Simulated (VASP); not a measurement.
SbW:

```
CELL_PARAMETERS angstrom
1.52737 -2.15815 0.00000
1.52737 2.15815 0.00000
0.00000 0.00000 4.35477
ATOMIC_POSITIONS crystal
Sb 0.00000 0.00000 0.00000
W 0.50000 0.50000 0.50000
```

The cell comes from a database or a generator and needn't be the stable form of this composition.

The cell isn't the ideal one: Nb -> Sb on all its sites, in the parent's cell.

* Program: VASP 6.6.1
* Task: relaxation of cell and atoms
* Functional: PBE
* Potentials or basis: VASP PAW PBE potentials, release 64 (Sb, W_sv)
* Cutoff: 600 eV
* k mesh: 8 × 8 × 6
* Occupations: gaussian, width 0.1 eV
* Spin: no spin polarisation

At the start: pressure 94.1 GPa; volume 14.35 Å³/atom.

**Question.** Where does the relaxation end?

**Answer.** Over 21 steps the energy falls by 1265.1 meV/atom and the volume is 19.42 Å³/atom (+35.3 %); space group Cmmm (No. 65, to 0.05 Å).

The path:
| step | energy change (eV) | largest force (eV/Å) | pressure (GPa) | volume (Å³) |
| --- | --- | --- | --- | --- |
| 1 | 0.0000 | 0.0000 | 94.11 | 28.71 |
| 2 | 2.6440 | 0.0000 | -19.45 | 79.44 |
| 3 | -2.3296 | 0.0000 | -10.50 | 42.33 |
| 4 | -2.4146 | 0.0000 | -5.44 | 40.44 |
| 5 | -2.4315 | 0.0000 | -0.91 | 39.12 |
| 6 | -2.4314 | 0.0000 | -1.66 | 39.35 |
| 7 | -2.5197 | 0.0000 | 0.11 | 38.83 |
| 8 | -2.5250 | 0.0000 | 1.03 | 38.67 |
| 9 | -2.5252 | 0.0000 | 1.30 | 38.63 |
| 10 | -2.5252 | 0.0000 | 1.41 | 38.61 |
| 11 | -2.5250 | 0.0000 | -1.79 | 39.44 |
| 12 | -2.5274 | 0.0000 | -0.21 | 39.01 |
| 13 | -2.5280 | 0.0000 | -0.07 | 38.98 |
| 14 | -2.5285 | 0.0000 | 0.09 | 38.93 |
| 15 | -2.5278 | 0.0000 | 0.45 | 38.83 |
| 16 | -2.5286 | 0.0000 | 0.17 | 38.91 |
| 17 | -2.5289 | 0.0000 | 0.10 | 38.92 |
| 18 | -2.5295 | 0.0000 | -0.14 | 38.95 |
| 19 | -2.5295 | 0.0000 | -0.20 | 38.96 |
| 20 | -2.5299 | 0.0000 | -0.07 | 38.91 |
| 21 | -2.5302 | 0.0000 | 0.10 | 38.85 |

Final structure:
```
Sb W
1.0
     1.74915   -2.53384    0.00000
     1.74915    2.53384    0.00000
     0.00000    0.00000    4.38269
Sb W
1 1
Direct
  0.00000 0.00000 0.00000
  0.50000 0.50000 0.50000
```

Caveat: the volume moved by over 15 % at a fixed basis, so the end points are rough; the relaxation stopped at a loose force limit of 0.05 eV/Å, so its end isn't a converged minimum.

The PBE cell relaxation behind this (2 atoms in its input) took 11 min on one MPI rank of Intel Xeon Platinum 8259CL (Skylake/Cascade Lake). The command was `mpirun -np 1 vasp_std > vasp.out`. The host was shared, so the time is rough.
